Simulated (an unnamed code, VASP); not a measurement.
# Al6Ge8O25 (glassy 73GeO2-27Al2O3 (mol %)) in two plane-wave programs

One calculation is typed for both programs; each brings its own data sets. How far apart do they land? Of the first pair: The structure shown is the start of the unnamed-code relaxation below; VASP solves that cell, so the two are compared at the walk's first step.

Method: plane waves, with VASP 6.6.1 beside it; RPBE, in the unnamed code.

## (1) The structure

The cell holds 117 atoms: 24 Ge, 18 Al and 75 O. Its edges and angles: a = 11.776 Å, b = 11.776 Å, c = 11.776 Å, α = 90.0°, β = 90.0°, γ = 90.0°. As first built, before any earlier steps moved the atoms or strained the cell (in the runner's words): 117 atoms (24 Ge, 18 Al, 75 O) placed at random at 3.46 g/cm^3, melted at 4000 K for 10 ps at fixed volume with the Morse and Coulomb pair potential with partial charges (Pedone, Malavasi, Menziani, Cormack and Segre, J. Phys. Chem. B 110, 11780 (2006)). Quenched from 4000 K to 300 K at 10 K/ps and fixed volume, held 10 ps at zero pressure.

## (2) the unnamed code: relaxation, RPBE

The unnamed code runs on its default PAW (the set named soft_2) files.

The two programs are compared at the cell with which this relaxation starts, whose forces are those of its first step.

File input.yaml:

```yaml
crystal:
  lattice:
    - [11.77598, 0.0, 0.0]
    - [0.0, 11.77598, 0.0]
    - [0.0, 0.0, 11.77598]
  atoms:
    - { symbol: Ge, position: [0.81045, 0.58027, 0.31379] }
    - { symbol: Ge, position: [0.26893, 0.94231, 0.96983] }
    - { symbol: Ge, position: [0.9335, 0.16016, 0.42409] }
    - { symbol: Ge, position: [0.41169, 0.51364, 0.33419] }
    - { symbol: Ge, position: [0.50179, 0.80883, 0.85995] }
    - { symbol: Ge, position: [0.33392, 0.02103, 0.66785] }
    - { symbol: Ge, position: [0.51465, 0.76781, 0.32871] }
    - { symbol: Ge, position: [0.24544, 0.57393, 0.07741] }
    - { symbol: Ge, position: [0.31479, 0.27728, 0.19645] }
    - { symbol: Ge, position: [0.04482, 0.19714, 0.16594] }
    - { symbol: Ge, position: [0.41647, 0.40473, 0.76018] }
    - { symbol: Ge, position: [0.28325, 0.22775, 0.92288] }
    - { symbol: Ge, position: [0.56588, 0.3557, 0.5172] }
    - { symbol: Ge, position: [0.74708, 0.2723, 0.88269] }
    - { symbol: Ge, position: [0.93104, 0.83878, 0.2574] }
    - { symbol: Ge, position: [0.27853, 0.90766, 0.26837] }
    - { symbol: Ge, position: [0.23028, 0.59778, 0.6623] }
    - { symbol: Ge, position: [0.76985, 0.52941, 0.71794] }
    - { symbol: Ge, position: [0.6728, 0.39076, 0.13677] }
    - { symbol: Ge, position: [0.68335, 0.95629, 0.21584] }
    - { symbol: Ge, position: [0.59862, 0.04907, 0.76431] }
    - { symbol: Ge, position: [0.00424, 0.43608, 0.99075] }
    - { symbol: Ge, position: [0.54454, 0.18427, 0.30476] }
    - { symbol: Ge, position: [0.18462, 0.64667, 0.34062] }
    - { symbol: Al, position: [0.75729, 0.98599, 0.54632] }
    - { symbol: Al, position: [0.67449, 0.71197, 0.51522] }
    - { symbol: Al, position: [0.93717, 0.83255, 0.56184] }
    - { symbol: Al, position: [0.10081, 0.13839, 0.63964] }
    - { symbol: Al, position: [0.93561, 0.96322, 0.77749] }
    - { symbol: Al, position: [0.08735, 0.77428, 0.03053] }
[... 81 atom lines left out ...]
    - { symbol: O, position: [0.72707, 0.31945, 0.01723] }
    - { symbol: O, position: [0.88488, 0.52415, 0.42965] }
    - { symbol: O, position: [0.88234, 0.94736, 0.64419] }
    - { symbol: O, position: [0.59689, 0.48981, 0.07161] }
    - { symbol: O, position: [0.91914, 0.28684, 0.48372] }
    - { symbol: O, position: [0.26504, 0.93176, 0.12464] }
kpoints:
  mp_grid: { grid: [1, 1, 1] }
hamiltonian:
  xc: rpbe
scf:
  occupations: { method: gaussian, width: 0.05 }
output:
  forces: true
relax:
  f_tol: 0.05
  max_steps: 150
  cell: {}
```

On the command line:

```bash
$ dft run input.yaml --threads 4 --pin off --max-ram 8192MiB --backend cpu --events-out ev --progress --plain --runs-dir out
```

Numbers of over 12 decimals in the logs are rounded to 6 here.

The program printed:

```text
Engine: dft, x86_64-unknown-linux-gnu
Pseudopotentials: kind: paw
Pseudopotential: Ge, paw, valence charge 14, recommended cutoff 420 eV (normal), Ge.paw
Pseudopotential: Al, paw, valence charge 3, recommended cutoff 420 eV (normal), Al.paw
Pseudopotential: O, paw, valence charge 6, recommended cutoff 420 eV (normal), O.paw
Functional definition: RPBE
  parameter kappa = 0.804
  parameter beta = 0.066725
  exchange = rpbe_x(kappa = kappa, mu = beta*pi^2/3)
  correlation = pbe_c(beta = beta)
Crystal: 117 atoms, lattice volume = 1633.019 Å³
Basis set: ecut = 420 eV, 31919 PW (Γ), exchange–correlation on 160×160×160 points (8 copies of the dense FFT grid, shifted against one another)
Bands: 537, of which v1, the nominal top of the filled ones, is band 420 counted from 1 (419 counted from 0)
Symmetry: 1 space group operations
Space group: P1 (ITA 1), of the structure as read, at distance tolerance 1.2e-4 Å
k-points: 1
Non-local potential: Ge, projectors of the file, l = 0: 2, l = 1: 2, l = 2: 3, l = 3: 1
Non-local potential: Al, projectors of the file, l = 0: 2, l = 1: 2, l = 2: 1
Non-local potential: O, projectors of the file, l = 0: 2, l = 1: 2, l = 2: 1
PAW form: soft (Blöchl's): semilocal exchange-correlation on the pseudo side does not see the compensation charge
PAW frozen core: Ge, regenerated for the run's functional, and the local potential with it (the file was generated under x = pbe(κ = 0.804, μ = 0.219515), c = pbe(β = 0.066725))
PAW frozen core: Al, regenerated for the run's functional, and the local potential with it (the file was generated under x = pbe(κ = 0.804, μ = 0.219515), c = pbe(β = 0.066725))
PAW frozen core: O, regenerated for the run's functional, and the local potential with it (the file was generated under x = pbe(κ = 0.804, μ = 0.219515), c = pbe(β = 0.066725))
PAW one-centre angular grid: Ge, 590 points (default); XC on 64 Gauss nodes
PAW one-centre angular grid: Al, 110 points (default); XC on 64 Gauss nodes
PAW one-centre angular grid: O, 110 points (default); XC on 64 Gauss nodes
Initial density: superposition of atomic densities (neutral atoms: chi_scale 0, normalization atom), corrected by the library's trained network
Initial wavefunctions: pseudopotential atomic-orbital guess
Functional: x = rpbe, c = pbe(β = 0.066725)
SCF iter   1: F=—  HF=-155669.040083 eV  |F-HF|=—  |Δ(HF+E_count)|=         —  Δρ=4.80e-3  dr2=3.92e-1  ethr=1.77e-3  ⟨swp⟩=6.0  Hψ=2196  notcnv=0  defer=19
preconditioner: auto → Resta (q_TF=auto, 2.442 Å⁻¹)  ε∞=2.8  [insulator: Δε(μ)=2.286 eV  Ē_g=19.975 eV  σ=0.050 eV  W_gap=1.00  n_scr=388 (ndim 8)  ℏωp=26.6 eV  f_vac=0.192  D(μ)=0.00/eV (n_scr^D=0)  ε∞_Penn≈2.8]
SCF iter   2: F=—  HF=-155668.984115 eV  |F-HF|=—  |Δ(HF+E_count)|=   5.60e-2  Δρ=2.40e-3  dr2=5.56e-2  ethr=4.66e-5  ⟨swp⟩=2.0  Hψ=927  notcnv=0  defer=108
SCF iter   3: F=—  HF=-155668.986899 eV  |F-HF|=—  |Δ(HF+E_count)|=   2.78e-3  Δρ=9.33e-4  dr2=1.55e-2  ethr=6.61e-6  ⟨swp⟩=2.0  Hψ=663  notcnv=0  defer=108
SCF iter   4: F=—  HF=-155668.988861 eV  |F-HF|=—  |Δ(HF+E_count)|=   1.96e-3  Δρ=2.76e-4  dr2=1.25e-3  ethr=1.84e-6  ⟨swp⟩=2.0  Hψ=668  notcnv=0  defer=108
SCF iter   5: F=—  HF=-155668.989141 eV  |F-HF|=—  |Δ(HF+E_count)|=   2.81e-4  Δρ=1.26e-4  dr2=2.35e-4  ethr=1.49e-7  ⟨swp⟩=2.0  Hψ=833  notcnv=0  defer=108
SCF iter   6: F=—  HF=-155668.989344 eV  |F-HF|=—  |Δ(HF+E_count)|=   2.03e-4  Δρ=4.43e-5  dr2=3.04e-5  ethr=2.80e-8  ⟨swp⟩=2.0  Hψ=724  notcnv=0  defer=108
SCF iter   7: F=—  HF=-155668.989576 eV  |F-HF|=—  |Δ(HF+E_count)|=   2.32e-4  Δρ=1.59e-5  dr2=4.09e-6  ethr=3.62e-9  ⟨swp⟩=2.0  Hψ=955  notcnv=0  defer=108
SCF iter   8: F=—  HF=-155668.989580 eV  |F-HF|=—  |Δ(HF+E_count)|=   4.38e-6  Δρ=6.93e-6  dr2=7.03e-7  ethr=4.86e-10  ⟨swp⟩=2.0  Hψ=727  notcnv=0  defer=108
SCF iter   9: F=—  HF=-155668.989581 eV  |F-HF|=—  |Δ(HF+E_count)|=   5.03e-7  Δρ=3.18e-6  dr2=1.50e-7  ethr=8.36e-11  ⟨swp⟩=2.0  Hψ=783  notcnv=0  defer=108
SCF iter  10: F=-155668.989581 eV  HF=-155668.989581 eV  |F-HF|=1.55e-8  |Δ(HF+E_count)|=   6.16e-8  Δρ=8.56e-7  dr2=1.41e-8  ethr=1.19e-11  ⟨swp⟩=4.0  Hψ=1298  notcnv=0
SCF 1 converged in 10 iterations: F = -155668.989581 eV  dr2 = 1.41e-8
  greatest PAW one-centre occupation: 0.999 electrons in one spin orbital (limit 2), on the Ge atom at site 16 (counted from 0), in its partial waves of l = 2
relax step   1: F+E_penalty+E_count = -155668.98958101 eV  Δ(F+E_penalty+E_count) = +0.000e0 eV  max|allowed force component| = 3.338e0 eV/Å  Δτ_max = 0.0000 Å  P = +11.837 GPa  Ω = 1633.019 Å³  (10 SCF iters, dr2 threshold 1.00e-7 eV, accepted)
Crystal: 117 atoms, lattice volume = 1692.350 Å³
Basis set: ecut = 420 eV, 33011 PW (Γ), exchange–correlation on 160×160×160 points (8 copies of the dense FFT grid, shifted against one another)
[...]
- { symbol: Ge, position: [0.408134, 0.400255, 0.756899] }
    - { symbol: Ge, position: [0.263591, 0.228970, 0.939609] }
    - { symbol: Ge, position: [0.543438, 0.346088, 0.516587] }
    - { symbol: Ge, position: [0.749778, 0.277441, 0.877614] }
    - { symbol: Ge, position: [0.909791, 0.832605, 0.257102] }
    - { symbol: Ge, position: [0.282861, 0.882653, 0.268971] }
    - { symbol: Ge, position: [0.230299, 0.599338, 0.645370] }
    - { symbol: Ge, position: [0.777988, 0.526222, 0.725587] }
    - { symbol: Ge, position: [0.681355, 0.399224, 0.122114] }
    - { symbol: Ge, position: [0.669949, 0.956814, 0.209563] }
    - { symbol: Ge, position: [0.595742, 0.060079, 0.774244] }
    - { symbol: Ge, position: [0.0095081, 0.440778, 0.991256] }
    - { symbol: Ge, position: [0.535958, 0.192884, 0.287870] }
    - { symbol: Ge, position: [0.178976, 0.628848, 0.320622] }
    - { symbol: Al, position: [0.765498, 0.976661, 0.567682] }
    - { symbol: Al, position: [0.681384, 0.703119, 0.523907] }
    - { symbol: Al, position: [0.934647, 0.833327, 0.552506] }
    - { symbol: Al, position: [0.117157, 0.146587, 0.624489] }
    - { symbol: Al, position: [0.959830, 0.968963, 0.775988] }
    - { symbol: Al, position: [0.091915, 0.780237, 0.024724] }
    - { symbol: Al, position: [0.501614, 0.555911, 0.973929] }
    - { symbol: Al, position: [0.428959, 0.805202, 0.586675] }
    - { symbol: Al, position: [0.168723, 0.829051, 0.678995] }
    - { symbol: Al, position: [0.987535, 0.581921, 0.521354] }
    - { symbol: Al, position: [0.861885, 0.653978, 0.963383] }
    - { symbol: Al, position: [0.996148, 0.703152, 0.775263] }
    - { symbol: Al, position: [0.019912, 0.226466, 0.820971] }
    - { symbol: Al, position: [0.097197, 0.960288, 0.433643] }
    - { symbol: Al, position: [0.747838, 0.902072, 0.961464] }
    - { symbol: Al, position: [0.027764, 0.412676, 0.693303] }
    - { symbol: Al, position: [1.003743, 0.982393, 0.032813] }
    - { symbol: Al, position: [0.827623, 0.391939, 0.509100] }
    - { symbol: O, position: [0.367328, 0.388634, 0.278311] }
    - { symbol: O, position: [0.812701, 0.067398, 0.458191] }
    - { symbol: O, position: [1.001095, 0.710252, 0.933039] }
    - { symbol: O, position: [0.607979, 0.063996, 0.289132] }
    - { symbol: O, position: [0.093952, 0.875049, 0.555729] }
    - { symbol: O, position: [0.053013, 0.097477, 0.488721] }
    - { symbol: O, position: [0.776053, 0.764117, 0.987461] }
    - { symbol: O, position: [0.771017, 0.458844, 0.231676] }
    - { symbol: O, position: [0.322733, 0.497395, 0.677976] }
    - { symbol: O, position: [0.376893, 0.546525, 0.055657] }
    - { symbol: O, position: [0.517150, 0.225113, 0.434184] }
    - { symbol: O, position: [0.311632, 0.297026, 0.813595] }
    - { symbol: O, position: [0.897398, 0.966180, 0.921191] }
    - { symbol: O, position: [0.863013, 0.619820, 0.809217] }
    - { symbol: O, position: [0.308886, 0.310140, 0.056472] }
    - { symbol: O, position: [0.723412, 0.408615, 0.800534] }
    - { symbol: O, position: [0.489817, 0.474093, 0.465401] }
    - { symbol: O, position: [0.140064, 0.923343, 0.982802] }
    - { symbol: O, position: [0.894637, 0.524425, 0.023892] }
    - { symbol: O, position: [0.973438, 0.872645, 0.390267] }
    - { symbol: O, position: [0.870884, 0.207736, 0.836623] }
    - { symbol: O, position: [0.627725, 0.923597, 0.857002] }
    - { symbol: O, position: [0.287605, 0.733202, 0.594377] }
    - { symbol: O, position: [0.102106, 0.514406, 0.602551] }
[...]
- { symbol: O, position: [0.044052, 0.088849, 0.749312] }
    - { symbol: O, position: [0.635141, 0.179414, 0.854808] }
    - { symbol: O, position: [0.749022, 0.306511, 0.025094] }
    - { symbol: O, position: [0.878061, 0.514718, 0.429813] }
    - { symbol: O, position: [0.884420, 0.943834, 0.650769] }
    - { symbol: O, position: [0.614830, 0.505927, 0.054161] }
    - { symbol: O, position: [0.919256, 0.284374, 0.509496] }
    - { symbol: O, position: [0.334491, 0.932960, 0.137151] }
```

Elapsed: 2.6 min, on 4 threads of AMD EPYC 9R45 (Zen 5), shared host; peak memory 2.6 GiB.

The column dr2 measures how far the density is from self-consistency, as an energy; F and HF (Harris–Foulkes) agree once it is small.

## (3) VASP: single point, RPBE, start cell, pair 1

The same cell, functional, mesh and smearing now go to VASP, with its own data sets.

Lines of VASP's logs that name or quote its potential files are left out.

File INCAR:

```
SYSTEM = Al6Ge8O25
PREC = Accurate
ENCUT = 520
EDIFF = 1E-06
NELM = 120
ISMEAR = 0
SIGMA = 0.05
LREAL = Auto
ALGO = Normal
GGA = RP
NBANDS = 512
LORBIT = 11
LWAVE = .FALSE.
LCHARG = .FALSE.
ISIF = 2
LASPH = .TRUE.
GGA_COMPAT = .FALSE.
EFERMI = MIDGAP
NCORE = 4
```

File POSCAR:

```
Al6Ge8O25
1.0
   11.7759800000      0.0000000000      0.0000000000
    0.0000000000     11.7759800000      0.0000000000
    0.0000000000      0.0000000000     11.7759800000
Ge Al O
24 18 75
Direct
    0.8104463493      0.5802659312      0.3137912938
    0.2689287855      0.9423079863      0.9698301118
    0.9335019251      0.1601565220      0.4240920925
    0.4116939737      0.5136387800      0.3341887469
    0.5017926321      0.8088328954      0.8599539062
    0.3339170073      0.0210258509      0.6678509984
    0.5146493116      0.7678087089      0.3287114958
    0.2454402946      0.5739310019      0.0774118163
    0.3147933335      0.2772762861      0.1964507413
    0.0448200489      0.1971385821      0.1659394802
    0.4164664002      0.4047306466      0.7601830166
    0.2832460653      0.2277517455      0.9228786054
    0.5658807165      0.3556986340      0.5171968702
    0.7470800732      0.2723000549      0.8826866214
    0.9310392851      0.8387836936      0.2573968366
    0.2785330817      0.9076611883      0.2683683226
    0.2302823205      0.5977761511      0.6622973205
    0.7698467559      0.5294081682      0.7179360019
    0.6728017541      0.3907615332      0.1367699334
    0.6833486470      0.9562940834      0.2158376628
    0.5986168455      0.0490659801      0.7643100617
    0.0042374393      0.4360826020      0.9907540604
    0.5445406667      0.1842734108      0.3047559524
    0.1846215771      0.6466722939      0.3406170866
    0.7572872916      0.9859901257      0.5463239578
    0.6744916347      0.7119662228      0.5152182663
    0.9371704096      0.8325506667      0.5618385901
    0.1008068968      0.1383918791      0.6396410320
    0.9356079069      0.9632234430      0.7774894319
    0.0873472951      0.7742795079      0.0305282448
[... 81 atom lines left out ...]
    0.7270732457      0.3194468741      0.0172299885
    0.8848775219      0.5241517054      0.4296542623
    0.8823384551      0.9473606443      0.6441926702
    0.5968929974      0.4898106145      0.0716118743
    0.9191421860      0.2868381230      0.4837219493
    0.2650395126      0.9317610933      0.1246435541
```

File KPOINTS:

```
Automatic mesh
0
Gamma
1 1 1
0 0 0
```

PAW data sets: Ge_d, Al and O (PBE family, release 64).

On the command line:

```bash
$ mpirun -np 16 vasp_gam
```

The program printed:

```text
[banner, memory and clock lines left out]
running   16 mpi-ranks, on    1 nodes
[...]
|                                                                             |
|               ----> ADVICE to this user running VASP <----                  |
|                                                                             |
|     You enforced a specific xc type in the INCAR file but a different       |
|     [... a line on the potential file left out ...]
|     I HOPE YOU KNOW WHAT YOU ARE DOING!                                     |
|                                                                             |

 LDA part: xc-table for (Slater+PW92), standard interpolation
 POSCAR, INCAR and KPOINTS ok, starting setup
[...]
entering main loop
       N       E                     dE             d eps       ncg     rms          rms(c)
DAV:   1     0.268854359638E+05    0.26885E+05   -0.27294E+05  1328   0.382E+03
DAV:   2     0.552172758936E+04   -0.21364E+05   -0.20217E+05  1048   0.106E+03
DAV:   3    -0.663361567561E+02   -0.55881E+04   -0.52081E+04  1112   0.371E+02
DAV:   4    -0.829435063998E+03   -0.76310E+03   -0.74701E+03  1208   0.156E+02
[...]
DAV:  18    -0.731657829356E+03    0.43842E-05   -0.45545E-05  1440   0.297E-02    0.842E-03
DAV:  19    -0.731657830802E+03   -0.14469E-05   -0.30771E-05  1464   0.153E-02    0.808E-03
DAV:  20    -0.731657830098E+03    0.70452E-06   -0.60387E-06  1120   0.877E-03
   1 F= -.73165783E+03 E0= -.73165783E+03  d E =0.000000E+00
```

Parts of OUTCAR (step 3):

```text
  FREE ENERGIE OF THE ION-ELECTRON SYSTEM (eV)
  ---------------------------------------------------
  free  energy   TOTEN  =      -731.6578300979 eV

  energy  without entropy=     -731.6578300979  energy(sigma->0) =     -731.65783010

[... 2 further parts left out ...]
[key lines of the parts left out:]
E-fermi :   3.0128
```

The run ends at a pressure of 10.96 GPa, with forces up to 3.6 eV/Å.

(Continued in part 2 of 2.)

[Lines on the potential files, build, host, timing and source positions are cut from VASP's logs without a mark.]

[Logs are printed without paths, hosts, clocks, repeated set-up lines and the standing remarks that a program may print on its own settings, such as how far it seeks lower states.]

[Hosts, paths, dates, database ids (printed as entryN), source tags and the programs' standing remarks are cut or masked in the printed files.]

[VASP runs that did not converge can be left out without a line of their own.]
